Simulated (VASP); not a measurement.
# TaRu (P4/mmm) in VASP: a series of runs, part 2 of 2

VASP 6.6.1. Earlier steps stand in the parts before.

## (4) Single point, r2SCAN

Contents of POSCAR:

```
TaRu
1.0
    3.6791227507      0.0000000000      0.0000000000
    0.0000000000      3.6791227507      0.0000000000
    0.0000000000      0.0000000000      2.3914297880
Ta Ru
1 1
Direct
    0.5000000000      0.5000000000      0.5000000000
    0.0000000000      0.0000000000      0.0000000000
```

Contents of INCAR.step1:

```
PREC     = Accurate       # precision mode
ENCUT    = 520            # plane-wave cutoff, eV
ISMEAR   = 0              # smearing method
SIGMA    = 0.15           # smearing width, eV
LREAL    = False          # projectors in reciprocal space
LASPH    = True           # aspherical terms in the spheres
NELM     = 60             # most SCF steps
NBANDS   = 20             # bands
GGA      = PE             # functional
ALGO     = Normal         # electronic algorithm
EDIFF    = 1E-4           # SCF threshold, eV
LWAVE    = True           # write WAVECAR
LCHARG   = False          # write CHGCAR
```

Contents of INCAR.step2:

```
PREC     = Accurate       # precision mode
ENCUT    = 520            # plane-wave cutoff, eV
EDIFF    = 1E-6           # SCF threshold, eV
ISMEAR   = 0              # smearing method
SIGMA    = 0.15           # smearing width, eV
LREAL    = False          # projectors in reciprocal space
LASPH    = True           # aspherical terms in the spheres
NELM     = 60             # most SCF steps
ALGO     = Normal         # electronic algorithm
ISIF     = 2              # what is computed and relaxed
LWAVE    = False          # write WAVECAR
LCHARG   = False          # write CHGCAR
METAGGA  = R2SCAN         # meta-GGA
LMIXTAU  = True         
NBANDS   = 20             # bands
ISTART   = 1
```

Contents of KPOINTS:

```
Automatic mesh
0
Gamma
  16 16 16
```

Potentials or basis: VASP PAW PBE potentials, release 64 (Ta_pv, Ru_pv).

The run is started by

```console
> cat potpaw_PBE.64/Ta_pv/POTCAR potpaw_PBE.64/Ru_pv/POTCAR > POTCAR
> cp INCAR.step1 INCAR
> mpirun -np 1 vasp_std > vasp.out
> cp INCAR.step2 INCAR
> mpirun -np 1 vasp_std > vasp.out
```

OUTCAR:

```text
PREC = Accurate
   ENCUT = 520
   EDIFF = 1E-6
   ISMEAR = 0
   LREAL = False
   LASPH = True
   NELM = 60
   ISIF = 2
   METAGGA = R2SCAN
   ISTART = 1

 ion  position               nearest neighbor table
   1  0.500  0.500  0.500-   2 2.86   2 2.86   2 2.86   2 2.86   2 2.86   2 2.86   2 2.86   2 2.86

   2  0.000  0.000  0.000-   1 2.86   1 2.86   1 2.86   1 2.86   1 2.86   1 2.86   1 2.86   1 2.86

  LATTYP: Found a simple tetragonal cell.
 ALAT       =     3.6791227507
 C/A-ratio  =     0.6500000000

[... 743 lines left out ...]

  FORCE on cell =-STRESS in cart. coord.  units (eV):
  Direction    XX          YY          ZZ          XY          YZ          ZX
  --------------------------------------------------------------------------------------
  -------------------------------------------------------------------------------------
  Total       -1.4555835     -1.4555835     12.1283067      0.0000000      0.0000000      0.0000000
  in kB      -72.0446153    -72.0446153    600.2947766      0.0000000      0.0000000      0.0000000
  external PRESSURE =     152.0685154 kB  Pullay stress =       0.0000000 kB

 VOLUME and BASIS-vectors are now :
 -----------------------------------------------------------------------------
  energy-cutoff  :      520.00
  volume of cell :       32.37
      direct lattice vectors                 reciprocal lattice vectors
     3.679122751  0.000000000  0.000000000     0.271803924  0.000000000  0.000000000
     0.000000000  3.679122751  0.000000000     0.000000000  0.271803924  0.000000000
     0.000000000  0.000000000  2.391429788     0.000000000  0.000000000  0.418159883

 POSITION                                       TOTAL-FORCE (eV/Angst)
 -----------------------------------------------------------------------------------
      1.83956      1.83956      1.19571         0.000000      0.000000      0.000000
      0.00000      0.00000      0.00000         0.000000      0.000000      0.000000
 -----------------------------------------------------------------------------------
    total drift:                               -0.000000      0.000000      0.000000

  FREE ENERGIE OF THE ION-ELECTRON SYSTEM (eV)
  ---------------------------------------------------
  free  energy   TOTEN  =       -72.8340500551 eV

  energy  without entropy=      -72.8178797803  energy(sigma->0) =      -72.82596492
```

OUTCAR.step1:

```text
PREC = Accurate
   ENCUT = 520
   ISMEAR = 0
   LREAL = False
   LASPH = True
[... 776 lines left out ...]
      1.83956      1.83956      1.19571         0.000000      0.000000      0.000000
      0.00000      0.00000      0.00000         0.000000      0.000000      0.000000
 -----------------------------------------------------------------------------------
    total drift:                               -0.000000      0.000000      0.000000

  FREE ENERGIE OF THE ION-ELECTRON SYSTEM (eV)
  ---------------------------------------------------
  free  energy   TOTEN  =       -19.8311631028 eV

  energy  without entropy=      -19.8136456264  energy(sigma->0) =      -19.82240436
```

It took 4.5 min on 1 thread of Intel Xeon 6975P-C (Granite Rapids), shared host; peak memory 0.36 GiB.

What came out:

- Free energy: -72.8341 eV
- Pressure: 15.2 GPa
- Band gap on the k mesh: zero (an odd number of electrons rules out a gap without spin polarisation)

Stress tensor (GPa, compression positive):
```
-7.20  0.00  0.00
 0.00 -7.20  0.00
 0.00  0.00 60.03
```

Caveat: the stress differs along the axes, from -7 to 60 GPa; the PAW data sets were made with another functional, which shifts forces and pressure a little; spin-orbit coupling is left out, which moves the levels of the heavy elements.

## (5) Single point, r2SCAN

Contents of POSCAR:

```
TaRu
1.0
    2.9990818240      0.0000000000      0.0000000000
    0.0000000000      2.9990818240      0.0000000000
    0.0000000000      0.0000000000      3.5988981889
Ta Ru
1 1
Direct
    0.5000000000      0.5000000000      0.5000000000
    0.0000000000      0.0000000000      0.0000000000
```

Contents of INCAR.step1:

```
SYSTEM = TaRu
PREC     = Accurate       ! precision mode
ENCUT    = 520            ! plane-wave cutoff, eV
ISMEAR   = 0              ! smearing method
SIGMA    = 0.15           ! smearing width, eV
LREAL    = .False.        ! projectors in reciprocal space
LASPH    = .True.         ! aspherical terms in the spheres
NELM     = 100            ! most SCF steps
NBANDS   = 20             ! bands
GGA      = PE             ! functional
ALGO     = Normal         ! electronic algorithm
EDIFF    = 1E-4           ! SCF threshold, eV
LWAVE    = .True.         ! write WAVECAR
LCHARG   = .False.        ! write CHGCAR
```

Contents of INCAR.step2:

```
SYSTEM = TaRu
PREC     = Accurate       ! precision mode
ENCUT    = 520            ! plane-wave cutoff, eV
EDIFF    = 1E-6           ! SCF threshold, eV
ISMEAR   = 0              ! smearing method
SIGMA    = 0.15           ! smearing width, eV
LREAL    = .False.        ! projectors in reciprocal space
LASPH    = .True.         ! aspherical terms in the spheres
NELM     = 100            ! most SCF steps
ALGO     = Normal         ! electronic algorithm
ISIF     = 2              ! what is computed and relaxed
LWAVE    = .False.        ! write WAVECAR
LCHARG   = .False.        ! write CHGCAR
METAGGA  = R2SCAN         ! meta-GGA
LMIXTAU  = .True.       
NBANDS   = 20             ! bands
ISTART   = 1
```

Contents of KPOINTS:

```
regular mesh
0
Gamma
  16 16 16
  0 0 0
```

The run is started by

```console
> cat potpaw_PBE.64/Ta_pv/POTCAR potpaw_PBE.64/Ru_pv/POTCAR > POTCAR
> cp INCAR.step1 INCAR
> mpirun -np 1 vasp_std > vasp.out
> cp INCAR.step2 INCAR
> mpirun -np 1 vasp_std > vasp.out
```

It took 18 min on 1 thread of Oxide Virtual Turin-like, shared host; peak memory 0.34 GiB.

Results (log left out):

```
Free energy            : -74.6368 eV
Pressure               : -6.0 GPa
Band gap on the k mesh : zero (an odd number of electrons rules out a gap without spin polarisation)
```

Stress tensor (GPa, compression positive):
```
 -1.72   0.00   0.00
  0.00  -1.72   0.00
  0.00   0.00 -14.50
```

Levels at points of the mesh, in eV from the Fermi level:
| k point | band 9 | band 10 | band 11 | band 12 | band 13 | band 14 | band 15 | band 16 |
| --- | --- | --- | --- | --- | --- | --- | --- | --- |
| (0.00, 0.00, 0.00) | -5.23 | -2.12 | -2.12 | -0.75 | 0.21 | 2.27 | 4.75 | 4.78 |
| (0.50, 0.00, 0.00) | -3.19 | -2.70 | -1.62 | -1.58 | -0.99 | -0.90 | 1.07 | 2.51 |
| (0.50, 0.50, 0.00) | -4.71 | -4.71 | 1.04 | 1.95 | 1.95 | 1.95 | 4.02 | 4.83 |
| (0.00, 0.00, 0.50) | -3.62 | -2.45 | -1.37 | -1.37 | -0.38 | -0.30 | 1.55 | 1.55 |
| (0.50, 0.00, 0.50) | -2.85 | -2.78 | -1.15 | 0.58 | 0.58 | 0.75 | 1.34 | 4.32 |
| (0.50, 0.50, 0.50) | -3.24 | -3.24 | -2.22 | -2.22 | -0.28 | 1.06 | 3.60 | 5.96 |

Caveat: the stress differs along the axes, from -14 to -2 GPa; the PAW data sets were made with another functional, which shifts forces and pressure a little; spin-orbit coupling is left out, which moves the levels of the heavy elements.

## (6) The runs side by side

| cell | gap on the mesh (eV) | pressure (GPa) |
| --- | --- | --- |
| a = 3.277, b = 3.277, c = 3.015 Å, 2 atoms | none | -6.3 |
| a = 3.087, b = 3.087, c = 3.396 Å, 2 atoms | none | -6.5 |
| a = 3.679, b = 3.679, c = 2.391 Å, 2 atoms | none | 15.2 |
| a = 2.999, b = 2.999, c = 3.599 Å, 2 atoms | none | -6.0 |

Alike in all rows: task single point; level r2SCAN; potentials or basis VASP PAW PBE potentials, release 64 (Ta_pv, Ru_pv); no spin polarisation; k mesh 16 × 16 × 16; cutoff (eV) 520; smearing gaussian 0.15 eV.

Caveats: the PAW data sets were made with another functional, which shifts forces and pressure a little; spin-orbit coupling is left out, which moves the levels of the heavy elements; the stress differs along the axes, from -8 to -3 GPa (at least some runs); the cell stands under tension (at least some runs); the stress differs along the axes, from -7 to 60 GPa (at least some runs); the stress differs along the axes, from -14 to -2 GPa (at least some runs).

Absolute energies hang on the potentials; compare differences alone.
